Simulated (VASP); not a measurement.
# BiBrO (P4/nmm) in VASP: notebook

BiBrO is run at these levels: PBEsol; tasks: single point.

Everything below comes from runs of VASP 6.6.1. Logs are shortened: lines on timing, memory, paths and dates and some standing lists are left out, and cuts for length are marked.

## 1. The cell of the first run

Symmetry: P4/nmm, No. 129, tetragonal system. The conventional cell has a = 3.878 Å, b = 3.878 Å, c = 7.394 Å, α = 90.00°, β = 90.00°, γ = 90.00°. Within 3.1 Å of Bi (site symmetry 4mm) lie 4 O at 2.30 Å and 4 Br at 3.09 Å. Br (site symmetry 4mm) has 6 Bi at 3.09 to 3.91 Å and 4 O at 3.30 Å and 8 Br at 3.43 to 3.88 Å within 4.1 Å. O (site symmetry -4m2) has 4 Bi at 2.30 Å and 4 O at 2.74 Å within 3.0 Å.

## 2. Single point, PBEsol (18.53 Å³/atom)

The input, INCAR:

```
ALGO = Normal
EDIFF = 1E-6
ENCUT = 520
GGA = PS
ISIF = 2
ISMEAR = 0
LASPH = True
LCHARG = False
LREAL = False
LWAVE = False
NBANDS = 37
NELM = 80
PREC = Accurate
SIGMA = 0.02
```

The input, KPOINTS:

```
k-points
0
Gamma
  8 8 4
```

The input, POSCAR:

```
BiBrO
1.0
    3.8777173741      0.0000000000      0.0000000000
    0.0000000000      3.8777173741      0.0000000000
    0.0000000000      0.0000000000      7.3940101557
Bi Br O
2 2 2
Direct
    0.0000000000      0.5000000000      0.1681898743
    0.5000000000      0.0000000000      0.8318101257
    0.0000000000      0.5000000000      0.6390222227
    0.5000000000      0.0000000000      0.3609777773
    0.0000000000      0.0000000000      0.0000000000
    0.5000000000      0.5000000000      0.0000000000
```

Potentials or basis: VASP PAW PBE potentials, release 64 (Bi_d, Br, O).

Launch:

```console
cat potpaw_PBE.64/Bi_d/POTCAR potpaw_PBE.64/Br/POTCAR potpaw_PBE.64/O/POTCAR > POTCAR
mpirun -np 1 vasp_std > vasp.out
```

OUTCAR:

```text
EDIFF = 1E-6
   ENCUT = 520
   GGA = PS
   ISIF = 2
   ISMEAR = 0
   LASPH = True
   LREAL = False
   NELM = 80
   PREC = Accurate

 ion  position               nearest neighbor table
   1  0.000  0.500  0.168-   5 2.30   6 2.30   5 2.30   6 2.30   4 3.09   4 3.09   4 3.09   4 3.09
                             2 3.70   2 3.70   2 3.70   2 3.70
   2  0.500  0.000  0.832-   5 2.30   6 2.30   6 2.30   5 2.30   3 3.09   3 3.09   3 3.09   3 3.09
                             1 3.70   1 3.70   1 3.70   1 3.70
   3  0.000  0.500  0.639-   2 3.09   2 3.09   2 3.09   2 3.09
   4  0.500  0.000  0.361-   1 3.09   1 3.09   1 3.09   1 3.09
   5  0.000  0.000  0.000-   1 2.30   2 2.30   1 2.30   2 2.30
   6  0.500  0.500  0.000-   1 2.30   2 2.30   2 2.30   1 2.30

  LATTYP: Found a simple tetragonal cell.
 ALAT       =     3.8777173741
 C/A-ratio  =     1.9067944985

  Lattice vectors:

 A1 = (   3.8777173741,   0.0000000000,   0.0000000000)
 A2 = (   0.0000000000,   3.8777173741,   0.0000000000)
 A3 = (   0.0000000000,   0.0000000000,   7.3940101557)

Analysis of symmetry for initial positions (statically):
=====================================================================
 Subroutine PRICEL returns:
 Original cell was already a primitive cell.

 Routine SETGRP: Setting up the symmetry group for a
 simple tetragonal supercell.

 Subroutine GETGRP returns: Found 16 space group operations
 (whereof  8 operations were pure point group operations)
 out of a pool of 16 trial point group operations.

The static configuration has the point symmetry D_2d.
 The point group associated with its full space group is D_4h.

Analysis of symmetry for dynamics (positions and initial velocities):
=====================================================================
 Subroutine PRICEL returns:
 Original cell was already a primitive cell.

 Routine SETGRP: Setting up the symmetry group for a
 simple tetragonal supercell.

 Subroutine GETGRP returns: Found 16 space group operations
 (whereof  8 operations were pure point group operations)
 out of a pool of 16 trial point group operations.

The dynamic configuration has the point symmetry D_2d.
 The point group associated with its full space group is D_4h.

 Subroutine INISYM returns: Found 16 space group operations
 (whereof  8 operations are pure point group operations),
 and found     1 'primitive' translations

----------------------------------------------------------------------------------------

                                     Primitive cell

  volume of cell :     111.1815

  direct lattice vectors                    reciprocal lattice vectors
     3.877717374  0.000000000  0.000000000     0.257883673  0.000000000  0.000000000
     0.000000000  3.877717374  0.000000000     0.000000000  0.257883673  0.000000000
     0.000000000  0.000000000  7.394010156     0.000000000  0.000000000  0.135244607

  length of vectors
     3.877717374  3.877717374  7.394010156     0.257883673  0.257883673  0.135244607

  position of ions in fractional coordinates (direct lattice)
     0.000000000  0.500000000  0.168189874
     0.500000000  0.000000000  0.831810126
     0.000000000  0.500000000  0.639022223
     0.500000000  0.000000000  0.360977777
     0.000000000  0.000000000  0.000000000
     0.500000000  0.500000000  0.000000000

  ion indices of the primitive-cell ions
   primitive index   ion index
                 1           1
                 2           2
                 3           3
                 4           4
                 5           5
                 6           6

----------------------------------------------------------------------------------------

 KPOINTS: k-points

Automatic generation of k-mesh.
 Grid dimensions read from file:
 generate k-points for:    8    8    4

 Generating k-lattice:

  Cartesian coordinates                     Fractional coordinates (reciprocal lattice)
     0.032235459  0.000000000  0.000000000     0.125000000  0.000000000  0.000000000
     0.000000000  0.032235459  0.000000000     0.000000000  0.125000000  0.000000000
     0.000000000  0.000000000  0.033811152     0.000000000  0.000000000  0.250000000

  Length of vectors
     0.032235459  0.032235459  0.033811152

  Shift w.r.t. Gamma in fractional coordinates (k-lattice)
     0.000000000  0.000000000  0.000000000

 Subroutine IBZKPT returns following result:
 ===========================================

 Found     45 irreducible k-points:

 Following reciprocal coordinates:
            Coordinates               Weight
  0.000000  0.000000  0.000000      1.000000
  0.125000  0.000000  0.000000      4.000000
  0.250000  0.000000  0.000000      4.000000
  0.375000  0.000000  0.000000      4.000000
  0.500000  0.000000  0.000000      2.000000
  0.125000  0.125000  0.000000      4.000000
[... 16 lines left out ...]
  0.375000  0.125000  0.250000     16.000000
  0.500000  0.125000  0.250000      8.000000
 [... further k-points ...]
   k-points           NKPTS =     45   k-points in BZ     NKDIM =     45   number of bands    NBANDS=     37
   number of dos      NEDOS =    301   number of ions     NIONS =      6
   total plane-waves  NPLWV =  50400
   dimension x,y,z NGX =    30 NGY =   30 NGZ =   56
   dimension x,y,z NGXF=    60 NGYF=   60 NGZF=  112
   ions per type =               2   2   2
   NGX,Y,Z   is equivalent  to a cutoff of  12.86, 12.86, 12.59 a.u.
   NGXF,Y,Z  is equivalent  to a cutoff of  25.72, 25.72, 25.18 a.u.
 SYSTEM =  unknown system
   PREC   = accura    normal or accurate (medium, high low for compatibility)
   ISTART =      0    job   : 0-new  1-cont  2-samecut
   ICHARG =      2    charge: 1-file 2-atom 10-const
   ISPIN  =      1    spin polarized calculation?
   LNONCOLLINEAR =      F non collinear calculations
   LSORBIT =      F    spin-orbit coupling
   LASPH  =      T    aspherical Exc in radial PAW
   ENCUT  =  520.0 eV  38.22 Ry    6.18 a.u.   7.21  7.21 13.75*2*pi/ulx,y,z
   NELM   =     80;   NELMIN=  2; NELMDL= -5     # of ELM steps
   EDIFF  = 0.1E-05   stopping-criterion for ELM
   LREAL  =      F    real-space projection
   EDIFFG = 0.1E-04   stopping-criterion for IOM
   NSW    =      0    number of steps for IOM
   IBRION =     -1    ionic relax: 0-MD 1-quasi-New 2-CG
   NFREE  =      0    steps in history (QN), initial steepest desc. (CG)
   ISIF   =      2    stress and relaxation
   ISYM   =      2    0-nonsym 1-usesym 2-fastsym
   POTIM  = 0.5000    time-step for ionic-motion
   TEBEG  =    0.0;   TEEND  =   0.0 temperature during run
   PSTRESS=    0.0 pullay stress
   NELECT =      56.0000    total number of electrons
   NUPDOWN=      -1.0000    fix difference up-down
   EMIN   =  10.00;   EMAX   =-10.00  energy-range for DOS
   EFERMI =   0.00;   METHOD = LEGACY
   ISMEAR =     0;   SIGMA  =   0.02  broadening in eV -4-tet -1-fermi 0-gaus
   EFERMI_NEDOS =   21; number of points for ismear=-14 and -15
   IALGO  =     38    algorithm
   IMIX   =      4    mixing-type and parameters
     AMIX     =   0.40;   BMIX     =  1.00
     AMIX_MAG =   1.60;   BMIX_MAG =  1.00
  volume/ion in A,a.u.               =      18.53       125.05
  Fermi-wavevector in a.u.,A,eV,Ry     =   1.302547  2.461457 23.084033  1.696629
  Thomas-Fermi vector in A             =   2.433608
   LORBIT       =      0    0 simple, 1 ext, 2 COOP (PROOUT), +10 PAW based schemes
   GGA     = PS    functional components
   LHFCALC =     F    Hartree Fock is set to
   AEXX    =    0.0000 exact exchange contribution
   IVDW    =     0    specifies the selected vdW correction
   LEPSILON=     F    determine dielectric tensor
   LRPA    =     F    only Hartree local field effects (RPA)
 non-spin polarized calculation
 Gauss-broadening in eV      SIGMA  =   0.02
  energy-cutoff  :      520.00
  volume of cell :      111.18
 maximum number of plane-waves:      3024
 NGX is ok and might be reduce to    30
   NGX = 15   NGY = 15   NGZ = 27

 number of electron      55.9999995 magnetization

 Free energy of the ion-electron system (eV)
  ---------------------------------------------------
  ext. energy  EPLUGINS =         0.00000000
  ---------------------------------------------------
  free energy    TOTEN  =       -29.59492667 eV

  energy without entropy =      -29.59492667  energy(sigma->0) =      -29.59492667

 E-fermi :   5.6130     XC(G=0): -10.8681

 val. band max:        5.5049912325   @ k =   0.3750   0.0000   0.5000
 cond. band min:       7.6089679394   @ k =   0.0000   0.0000   0.5000
 fundamental gap:      2.1039767069
 Fermi energy:         5.6129655526

 k-point     1 :       0.0000    0.0000    0.0000
  band No.  band energies     occupation
      1     -16.6471      2.00000
      2     -16.4255      2.00000
      3     -16.4255      2.00000
      4     -16.4134      2.00000
      5     -16.4134      2.00000
      6     -16.3752      2.00000
[... 29 lines left out ...]
     36      13.7284      0.00000
     37      13.8071      0.00000

 k-point     2 :       0.1250    0.0000    0.0000
  band No.  band energies     occupation
      1     -16.6415      2.00000
      2     -16.4247      2.00000
      3     -16.4239      2.00000
      4     -16.4101      2.00000
      5     -16.4065      2.00000
      6     -16.3764      2.00000
[... 29 lines left out ...]
     36      13.9247      0.00000
     37      14.0646      0.00000

 k-point     3 :       0.2500    0.0000    0.0000
  band No.  band energies     occupation
      1     -16.6281      2.00000
      2     -16.4473      2.00000
      3     -16.4206      2.00000
      4     -16.4198      2.00000
      5     -16.3896      2.00000
      6     -16.3871      2.00000
[... 29 lines left out ...]
     36      14.0636      0.00000
     37      14.7026      0.00000
[... 761 lines left out ...]
 k-point    23 :       0.3750    0.1250    0.2500
  band No.  band energies     occupation
      1     -16.6116      2.00000
      2     -16.5311      2.00000
      3     -16.4089      2.00000
      4     -16.4069      2.00000
      5     -16.3927      2.00000
      6     -16.3870      2.00000
[... 29 lines left out ...]
     36      14.8375      0.00000
     37      15.0560      0.00000

 k-point    24 :       0.5000    0.1250    0.2500
  band No.  band energies     occupation
      1     -16.5817      2.00000
      2     -16.5817      2.00000
      3     -16.4008      2.00000
      4     -16.4008      2.00000
      5     -16.3978      2.00000
      6     -16.3978      2.00000
[... 29 lines left out ...]
     36      14.7312      0.00000
     37      15.0070      0.00000

 [... further k-points ...]
[... 5 lines left out ...]
  --------------------------------------------------------------------------------------
  -------------------------------------------------------------------------------------
  Total        4.0592327      4.0592327      4.0099115      0.0000000      0.0000000      0.0000000
  in kB       58.4954628     58.4954628     57.7847210      0.0000000      0.0000000      0.0000000
  external PRESSURE =      58.2585489 kB  Pullay stress =       0.0000000 kB

 VOLUME and BASIS-vectors are now :
 -----------------------------------------------------------------------------
  energy-cutoff  :      520.00
  volume of cell :      111.18
      direct lattice vectors                 reciprocal lattice vectors
     3.877717374  0.000000000  0.000000000     0.257883673  0.000000000  0.000000000
     0.000000000  3.877717374  0.000000000     0.000000000  0.257883673  0.000000000
     0.000000000  0.000000000  7.394010156     0.000000000  0.000000000  0.135244607

 POSITION                                       TOTAL-FORCE (eV/Angst)
 -----------------------------------------------------------------------------------
      0.00000      1.93886      1.24360         0.000000      0.000000      0.046327
      1.93886      0.00000      6.15041        -0.000000      0.000000     -0.046327
      0.00000      1.93886      4.72494         0.000000     -0.000000     -0.011958
      1.93886      0.00000      2.66907         0.000000      0.000000      0.011958
      0.00000      0.00000      0.00000         0.000000     -0.000000      0.000000
      1.93886      1.93886      0.00000         0.000000      0.000000      0.000000
 -----------------------------------------------------------------------------------
    total drift:                                0.000000      0.000000      0.000000

  FREE ENERGIE OF THE ION-ELECTRON SYSTEM (eV)
  ---------------------------------------------------
  free  energy   TOTEN  =       -29.5949266702 eV

  energy  without entropy=      -29.5949266702  energy(sigma->0) =      -29.59492667
```

Run time: 4.7 min. Hardware: 1 thread of Intel Xeon 8259CL, shared host; peak memory 0.31 GiB.

Results:

| Property | Result |
| --- | --- |
| Free energy | -29.5949 eV |
| Pressure | 5.8 GPa |
| Largest force | 0.046 eV/Å |
| Band gap on the k mesh | 2.10 eV (least direct gap 2.41 eV) |

Forces in eV/Å, atoms in the order of the input:
```
Bi   0.000  0.000  0.046
Bi   0.000  0.000 -0.046
Br   0.000  0.000 -0.012
Br   0.000  0.000  0.012
O    0.000  0.000  0.000
O    0.000  0.000  0.000
```

Levels at points of the mesh, in eV from the valence-band top:
| k point | band 24 | band 25 | band 26 | band 27 | band 28 | band 29 | band 30 | band 31 | band 32 | band 33 |
| --- | --- | --- | --- | --- | --- | --- | --- | --- | --- | --- |
| (0.00, 0.00, 0.00) | -1.74 | -1.44 | -1.04 | -1.04 | -0.88 | 2.69 | 3.73 | 5.10 | 5.10 | 5.98 |
| (0.50, 0.00, 0.00) | -1.16 | -1.02 | -1.02 | -0.18 | -0.18 | 4.34 | 4.34 | 4.68 | 4.68 | 5.59 |
| (0.50, 0.50, 0.00) | -1.06 | -1.02 | -1.02 | -0.84 | -0.84 | 3.46 | 3.46 | 5.33 | 5.33 | 6.71 |
| (0.00, 0.00, 0.50) | -1.63 | -0.75 | -0.62 | -0.62 | -0.31 | 2.10 | 2.59 | 4.92 | 4.92 | 6.30 |
| (0.50, 0.00, 0.50) | -1.06 | -0.91 | -0.91 | -0.12 | -0.12 | 4.07 | 4.07 | 4.80 | 4.80 | 5.23 |
| (0.50, 0.50, 0.50) | -2.42 | -1.71 | -1.71 | -1.02 | -1.02 | 4.49 | 4.49 | 5.67 | 5.67 | 5.97 |

Caveat: the cell stands under pressure; the PAW data sets were made with another functional, which shifts forces and pressure a little; spin-orbit coupling is left out, which moves the levels of the heavy elements.

## 3. Single point, PBEsol (19.16 Å³/atom)

This run uses another cell than the first one, of 19.16 Å³/atom.

The input, INCAR:

```
PREC = Accurate
ENCUT = 520
EDIFF = 1E-7
ISMEAR = 0
SIGMA = 0.02
LREAL = False
LASPH = True
NELM = 100
ALGO = Normal
ISIF = 2
LWAVE = False
LCHARG = True
GGA = PS
LELF = True
LVHAR = True
NBANDS = 37
```

The input, KPOINTS:

```
Automatic mesh
0
Gamma
  8 8 4
```

The input, POSCAR:

```
BiBrO
1.0
    3.8925591803      0.0000000000      0.0000000000
    0.0000000000      3.8925591803      0.0000000000
    0.0000000000      0.0000000000      7.5878828965
Bi Br O
2 2 2
Direct
    0.0000000000      0.5000000000      0.1642985634
    0.5000000000      0.0000000000      0.8357014366
    0.0000000000      0.5000000000      0.6429413637
    0.5000000000      0.0000000000      0.3570586363
    0.0000000000      0.0000000000      0.0000000000
    0.5000000000      0.5000000000      0.0000000000
```

Potentials or basis: VASP PAW PBE potentials, release 64 (Bi_d, Br, O).

Launch:

```console
cat potpaw_PBE.64/Bi_d/POTCAR potpaw_PBE.64/Br/POTCAR potpaw_PBE.64/O/POTCAR > POTCAR
mpirun -np 1 vasp_std > vasp.out
```

Run time: 4.3 min. Hardware: 1 thread of Intel Xeon 8259CL, shared host; peak memory 0.32 GiB.

Results (log left out):

| Property | Result |
| --- | --- |
| Free energy | -29.7018 eV |
| Pressure | 3.4 GPa |
| Largest force | 0.050 eV/Å |
| Band gap on the k mesh | 2.07 eV (least direct gap 2.34 eV) |

Forces in eV/Å, atoms in the order of the input:
```
Bi   0.000  0.000  0.050
Bi   0.000  0.000 -0.050
Br   0.000  0.000 -0.004
Br   0.000  0.000  0.004
O    0.000  0.000  0.000
O    0.000  0.000  0.000
```

Stress tensor (GPa, compression positive):
```
3.47 0.00 0.00
0.00 3.47 0.00
0.00 0.00 3.39
```

Levels at points of the mesh, in eV from the valence-band top:
```tsv
k point	band 24	band 25	band 26	band 27	band 28	band 29	band 30	band 31	band 32	band 33
(0.00, 0.00, 0.00)	-1.54	-1.32	-0.98	-0.98	-0.85	2.52	3.53	5.03	5.03	6.21
(0.50, 0.00, 0.00)	-1.16	-0.89	-0.89	-0.17	-0.17	4.30	4.30	4.71	4.71	5.49
(0.50, 0.50, 0.00)	-1.10	-1.02	-1.02	-0.87	-0.87	3.38	3.38	5.19	5.19	6.57
(0.00, 0.00, 0.50)	-1.57	-0.83	-0.60	-0.60	-0.27	2.07	2.51	4.83	4.83	6.53
(0.50, 0.00, 0.50)	-0.93	-0.91	-0.91	-0.11	-0.11	4.06	4.06	4.80	4.80	5.21
(0.50, 0.50, 0.50)	-2.28	-1.56	-1.56	-1.02	-1.02	4.31	4.31	5.50	5.50	5.84
```

Caveat: the cell stands under pressure; the PAW data sets were made with another functional, which shifts forces and pressure a little; spin-orbit coupling is left out, which moves the levels of the heavy elements. A k mesh can miss the band edges.

(Continued in part 2 of 2.)
